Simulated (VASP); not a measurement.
# SrTl (Pm-3m) in VASP: relaxation of cell and atoms with PBEsol

Aim: the relaxation of cell and atoms of SrTl with PBEsol.

All numbers are computed with VASP 6.6.1; they aren't measurements. Logs are shortened: lines on timing, memory, paths and dates and some standing lists are left out, and cuts for length are marked.

### Step 1. The cell of the first run

It takes space group Pm-3m (No. 221, cubic). Conventional cell: a = 4.032 Å, b = 4.032 Å, c = 4.032 Å, α = 90.00°, β = 90.00°, γ = 90.00°. Around Sr (site symmetry m-3m) lie 8 Tl at 3.49 Å. Around Tl (site symmetry m-3m) lie 8 Sr at 3.49 Å.

### Step 2. Relaxation of cell and atoms, PBEsol (cell and atoms relaxed by PAW)

INCAR

```
SYSTEM = SrTl
PREC = Accurate
ENCUT = 600
EDIFF = 1E-6
ISMEAR = -1
SIGMA = 0.08
LREAL = .False.
LASPH = .True.
NELM = 80
ALGO = Normal
ISIF = 3
LWAVE = .False.
LCHARG = .False.
GGA = PS
IBRION = 2
NSW = 100
EDIFFG = -0.002
```

KPOINTS

```
Automatic mesh
0
Gamma
  12 12 12
  0 0 0
```

POSCAR

```
SrTl
1.0
    4.0320000000      0.0000000000      0.0000000000
    0.0000000000      4.0320000000      0.0000000000
    0.0000000000      0.0000000000      4.0320000000
Sr Tl
1 1
Direct
    0.0000000000      0.0000000000      0.0000000000
    0.5000000000      0.5000000000      0.5000000000
```

Potentials or basis: VASP PAW PBE potentials, release 64 (Sr_sv, Tl_d).

Launch:

```sh
> cat potpaw_PBE.64/Sr_sv/POTCAR potpaw_PBE.64/Tl_d/POTCAR > POTCAR
> mpirun -np 1 vasp_std > vasp.out
```

OUTCAR:

```text
SYSTEM = SrTl
   PREC = Accurate
   ENCUT = 600
   EDIFF = 1E-6
   ISMEAR = -1
   LREAL = .False.
   LASPH = .True.
   NELM = 80
   ISIF = 3
   GGA = PS
   IBRION = 2
   NSW = 100
   EDIFFG = -0.002

 ion  position               nearest neighbor table
   1  0.000  0.000  0.000-   2 3.49   2 3.49   2 3.49   2 3.49   2 3.49   2 3.49   2 3.49   2 3.49

   2  0.500  0.500  0.500-   1 3.49   1 3.49   1 3.49   1 3.49   1 3.49   1 3.49   1 3.49   1 3.49

  LATTYP: Found a simple cubic cell.
 ALAT       =     4.0320000000

  Lattice vectors:

 A1 = (   4.0320000000,   0.0000000000,   0.0000000000)
 A2 = (   0.0000000000,   4.0320000000,   0.0000000000)
 A3 = (   0.0000000000,   0.0000000000,   4.0320000000)

Analysis of symmetry for initial positions (statically):
=====================================================================
 Subroutine PRICEL returns:
 Original cell was already a primitive cell.

 Routine SETGRP: Setting up the symmetry group for a
 simple cubic supercell.

 Subroutine GETGRP returns: Found 48 space group operations
 (whereof 48 operations were pure point group operations)
 out of a pool of 48 trial point group operations.

The static configuration has the point symmetry O_h .

Analysis of symmetry for dynamics (positions and initial velocities):
=====================================================================
 Subroutine PRICEL returns:
 Original cell was already a primitive cell.

 Routine SETGRP: Setting up the symmetry group for a
 simple cubic supercell.

 Subroutine GETGRP returns: Found 48 space group operations
 (whereof 48 operations were pure point group operations)
 out of a pool of 48 trial point group operations.

The dynamic configuration has the point symmetry O_h .

 Subroutine INISYM returns: Found 48 space group operations
 (whereof 48 operations are pure point group operations),
 and found     1 'primitive' translations

----------------------------------------------------------------------------------------

                                     Primitive cell

  volume of cell :      65.5483

  direct lattice vectors                    reciprocal lattice vectors
     4.032000000  0.000000000  0.000000000     0.248015873  0.000000000  0.000000000
     0.000000000  4.032000000  0.000000000     0.000000000  0.248015873  0.000000000
     0.000000000  0.000000000  4.032000000     0.000000000  0.000000000  0.248015873

  length of vectors
     4.032000000  4.032000000  4.032000000     0.248015873  0.248015873  0.248015873

  position of ions in fractional coordinates (direct lattice)
     0.000000000  0.000000000  0.000000000
     0.500000000  0.500000000  0.500000000

  ion indices of the primitive-cell ions
   primitive index   ion index
                 1           1
                 2           2

----------------------------------------------------------------------------------------

 KPOINTS: Automatic mesh

Automatic generation of k-mesh.
 Grid dimensions read from file:
 generate k-points for:   12   12   12

 Generating k-lattice:

  Cartesian coordinates                     Fractional coordinates (reciprocal lattice)
     0.020667989  0.000000000  0.000000000     0.083333333  0.000000000  0.000000000
     0.000000000  0.020667989  0.000000000     0.000000000  0.083333333  0.000000000
     0.000000000  0.000000000  0.020667989     0.000000000  0.000000000  0.083333333

  Length of vectors
     0.020667989  0.020667989  0.020667989

  Shift w.r.t. Gamma in fractional coordinates (k-lattice)
     0.000000000  0.000000000  0.000000000

 Subroutine IBZKPT returns following result:
 ===========================================

 Found     84 irreducible k-points:

 Following reciprocal coordinates:
            Coordinates               Weight
  0.000000  0.000000  0.000000      1.000000
  0.083333  0.000000  0.000000      6.000000
  0.166667  0.000000  0.000000      6.000000
  0.250000  0.000000  0.000000      6.000000
  0.333333  0.000000  0.000000      6.000000
  0.416667  0.000000  0.000000      6.000000
[... 16 lines left out ...]
  0.333333  0.333333  0.000000     12.000000
  0.416667  0.333333  0.000000     24.000000
 [... further k-points ...]
   k-points           NKPTS =     84   k-points in BZ     NKDIM =     84   number of bands    NBANDS=     15
   number of dos      NEDOS =    301   number of ions     NIONS =      2
   total plane-waves  NPLWV =  32768
   dimension x,y,z NGX =    32 NGY =   32 NGZ =   32
   dimension x,y,z NGXF=    64 NGYF=   64 NGZF=   64
   ions per type =               1   1
   NGX,Y,Z   is equivalent  to a cutoff of  13.19, 13.19, 13.19 a.u.
   NGXF,Y,Z  is equivalent  to a cutoff of  26.39, 26.39, 26.39 a.u.
 SYSTEM =  SrTl
   PREC   = accura    normal or accurate (medium, high low for compatibility)
   ISTART =      0    job   : 0-new  1-cont  2-samecut
   ICHARG =      2    charge: 1-file 2-atom 10-const
   ISPIN  =      1    spin polarized calculation?
   LNONCOLLINEAR =      F non collinear calculations
   LSORBIT =      F    spin-orbit coupling
   LASPH  =      T    aspherical Exc in radial PAW
   ENCUT  =  600.0 eV  44.10 Ry    6.64 a.u.   8.05  8.05  8.05*2*pi/ulx,y,z
   NELM   =     80;   NELMIN=  2; NELMDL= -5     # of ELM steps
   EDIFF  = 0.1E-05   stopping-criterion for ELM
   LREAL  =      F    real-space projection
   EDIFFG = -.2E-02   stopping-criterion for IOM
   NSW    =    100    number of steps for IOM
   IBRION =      2    ionic relax: 0-MD 1-quasi-New 2-CG
   NFREE  =      1    steps in history (QN), initial steepest desc. (CG)
   ISIF   =      3    stress and relaxation
   ISYM   =      2    0-nonsym 1-usesym 2-fastsym
   POTIM  = 0.5000    time-step for ionic-motion
   TEBEG  =    0.0;   TEEND  =   0.0 temperature during run
   PSTRESS=    0.0 pullay stress
   NELECT =      23.0000    total number of electrons
   NUPDOWN=      -1.0000    fix difference up-down
   EMIN   =  10.00;   EMAX   =-10.00  energy-range for DOS
   EFERMI =   0.00;   METHOD = LEGACY
   ISMEAR =    -1;   SIGMA  =   0.08  broadening in eV -4-tet -1-fermi 0-gaus
   EFERMI_NEDOS =   21; number of points for ismear=-14 and -15
   IALGO  =     38    algorithm
   IMIX   =      4    mixing-type and parameters
     AMIX     =   0.40;   BMIX     =  1.00
     AMIX_MAG =   1.60;   BMIX_MAG =  1.00
  volume/ion in A,a.u.               =      32.77       221.17
  Fermi-wavevector in a.u.,A,eV,Ry     =   1.154685  2.182039 18.140618  1.333298
  Thomas-Fermi vector in A             =   2.291320
   LORBIT       =      0    0 simple, 1 ext, 2 COOP (PROOUT), +10 PAW based schemes
   GGA     = PS    functional components
   LHFCALC =     F    Hartree Fock is set to
   AEXX    =    0.0000 exact exchange contribution
   IVDW    =     0    specifies the selected vdW correction
   LEPSILON=     F    determine dielectric tensor
   LRPA    =     F    only Hartree local field effects (RPA)
 conjugate gradient relaxation of ions
 non-spin polarized calculation
  energy-cutoff  :      600.00
  volume of cell :       65.55
 maximum number of plane-waves:      2272
   NGX = 17   NGY = 17   NGZ = 17

--------------------------------------- Ionic step        1  -------------------------------------------

 number of electron      23.0000003 magnetization

 Free energy of the ion-electron system (eV)
  ---------------------------------------------------
  ext. energy  EPLUGINS =         0.00000000
  ---------------------------------------------------
  free energy    TOTEN  =        -5.42245287 eV

  energy without entropy =       -5.39388367  energy(sigma->0) =       -5.40816827

------------------------ aborting loop because EDIFF is reached ----------------------------------------

  FORCE on cell =-STRESS in cart. coord.  units (eV):
  Direction    XX          YY          ZZ          XY          YZ          ZX
  --------------------------------------------------------------------------------------
  -------------------------------------------------------------------------------------
  Total       -0.0976927     -0.0976927     -0.0976927      0.0000000     -0.0000000      0.0000000
  in kB       -2.3878721     -2.3878721     -2.3878721      0.0000000     -0.0000000      0.0000000
  external PRESSURE =      -2.3878721 kB  Pullay stress =       0.0000000 kB
[... 57 lines left out ...]
  energy  without entropy=       -5.3945203945  energy(sigma->0) =       -5.40868820

--------------------------------------- Ionic step        3  -------------------------------------------

 number of electron      23.0000003 magnetization

 Free energy of the ion-electron system (eV)
  ---------------------------------------------------
  ext. energy  EPLUGINS =         0.00000000
  ---------------------------------------------------
  free energy    TOTEN  =        -5.42286394 eV

  energy without entropy =       -5.39457304  energy(sigma->0) =       -5.40871849

 E-fermi :   4.3786     XC(G=0):  -9.4878

 val. band max:        4.3389620494   @ k =   0.3333   0.2500   0.0000
 cond. band min:       4.3867299846   @ k =   0.3333   0.3333   0.3333
 fundamental gap:      0.0477679352
 Fermi energy:         4.3786279339

 k-point     1 :       0.0000    0.0000    0.0000
  band No.  band energies     occupation
      1     -31.3220      2.00000
      2     -13.2931      2.00000
      3     -13.2931      2.00000
      4     -13.2931      2.00000
      5      -7.0590      2.00000
      6      -7.0590      2.00000
      7      -6.9353      2.00000
      8      -6.9353      2.00000
      9      -6.9353      2.00000
     10      -3.5673      2.00000
     11       5.5964      0.00000
     12       5.5964      0.00000
     13       7.2824      0.00000
     14       7.2824      0.00000
     15       7.2824      0.00000
[... 397 lines left out ...]
 k-point    24 :       0.4167    0.3333    0.0000
  band No.  band energies     occupation
      1     -31.3025      2.00000
      2     -13.4821      2.00000
      3     -13.4353      2.00000
      4     -13.2602      2.00000
      5      -7.0317      2.00000
      6      -6.9881      2.00000
      7      -6.9812      2.00000
      8      -6.9706      2.00000
      9      -6.8427      2.00000
     10      -1.8137      2.00000
     11       2.8503      2.00000
     12       3.9651      1.98868
     13       6.1399      0.00000
     14       7.1133      0.00000
     15       8.3371      0.00000

 [... further k-points ...]

------------------------ aborting loop because EDIFF is reached ----------------------------------------

  FORCE on cell =-STRESS in cart. coord.  units (eV):
  Direction    XX          YY          ZZ          XY          YZ          ZX
  --------------------------------------------------------------------------------------
  -------------------------------------------------------------------------------------
  Total        0.0014520      0.0014520      0.0014520      0.0000000     -0.0000000      0.0000000
  in kB        0.0357900      0.0357900      0.0357900      0.0000000     -0.0000000      0.0000000
  external PRESSURE =       0.0357900 kB  Pullay stress =       0.0000000 kB
[... 17 lines left out ...]
  FREE ENERGIE OF THE ION-ELECTRON SYSTEM (eV)
  ---------------------------------------------------
  free  energy   TOTEN  =        -5.4228639440 eV

  energy  without entropy=       -5.3945730395  energy(sigma->0) =       -5.40871849

 reached required accuracy - stopping structural energy minimisation
```

It took 79 s on 1 thread of AMD EPYC 9R14 (Zen 4), shared host; peak memory 0.24 GiB.

What came out:

| Item | Value |
| --- | --- |
| Free energy | -5.4229 eV |
| Relaxed volume | 32.50 Å³/atom |
| Relaxed cell | a = 4.021 Å, b = 4.021 Å, c = 4.021 Å, α = 90.00°, β = 90.00°, γ = 90.00° |
| Space group after relaxing (to 0.05 Å) | Pm-3m (No. 221) |
| Energy gained by relaxing | 0.2 meV/atom |
| Ionic steps | 3 |
| Pressure after relaxing | 0.0 GPa |
| Band gap on the k mesh | none (metal or under the smearing width) |

The path:
```
step  energy change (eV)  largest force (eV/Å)  pressure (GPa)  volume (Å³)
   1              0.0000                0.0000           -0.24        65.55
   2             -0.0004                0.0000           -0.04        65.09
   3             -0.0004                0.0000            0.00        65.00
```

Final structure:
```
CELL_PARAMETERS angstrom
4.02071 0.00000 0.00000
0.00000 4.02071 0.00000
0.00000 0.00000 4.02071
ATOMIC_POSITIONS crystal
Sr 0.00000 0.00000 0.00000
Tl 0.50000 0.50000 0.50000
```

Levels at points of the mesh, in eV from the Fermi level:
```tsv
k point	band 10	band 11	band 12	band 13	band 14	band 15
(0.00, 0.00, 0.00)	-7.95	1.22	1.22	2.90	2.90	2.90
(0.50, 0.00, 0.00)	-6.40	-3.02	1.59	1.61	1.61	5.10
(0.50, 0.50, 0.00)	-5.99	-0.83	-0.83	0.95	3.74	3.74
(0.50, 0.50, 0.50)	-4.69	-1.48	-1.48	-1.48	4.40	4.40
```

Caveat: the PAW data sets were made with another functional, which shifts forces and pressure a little.
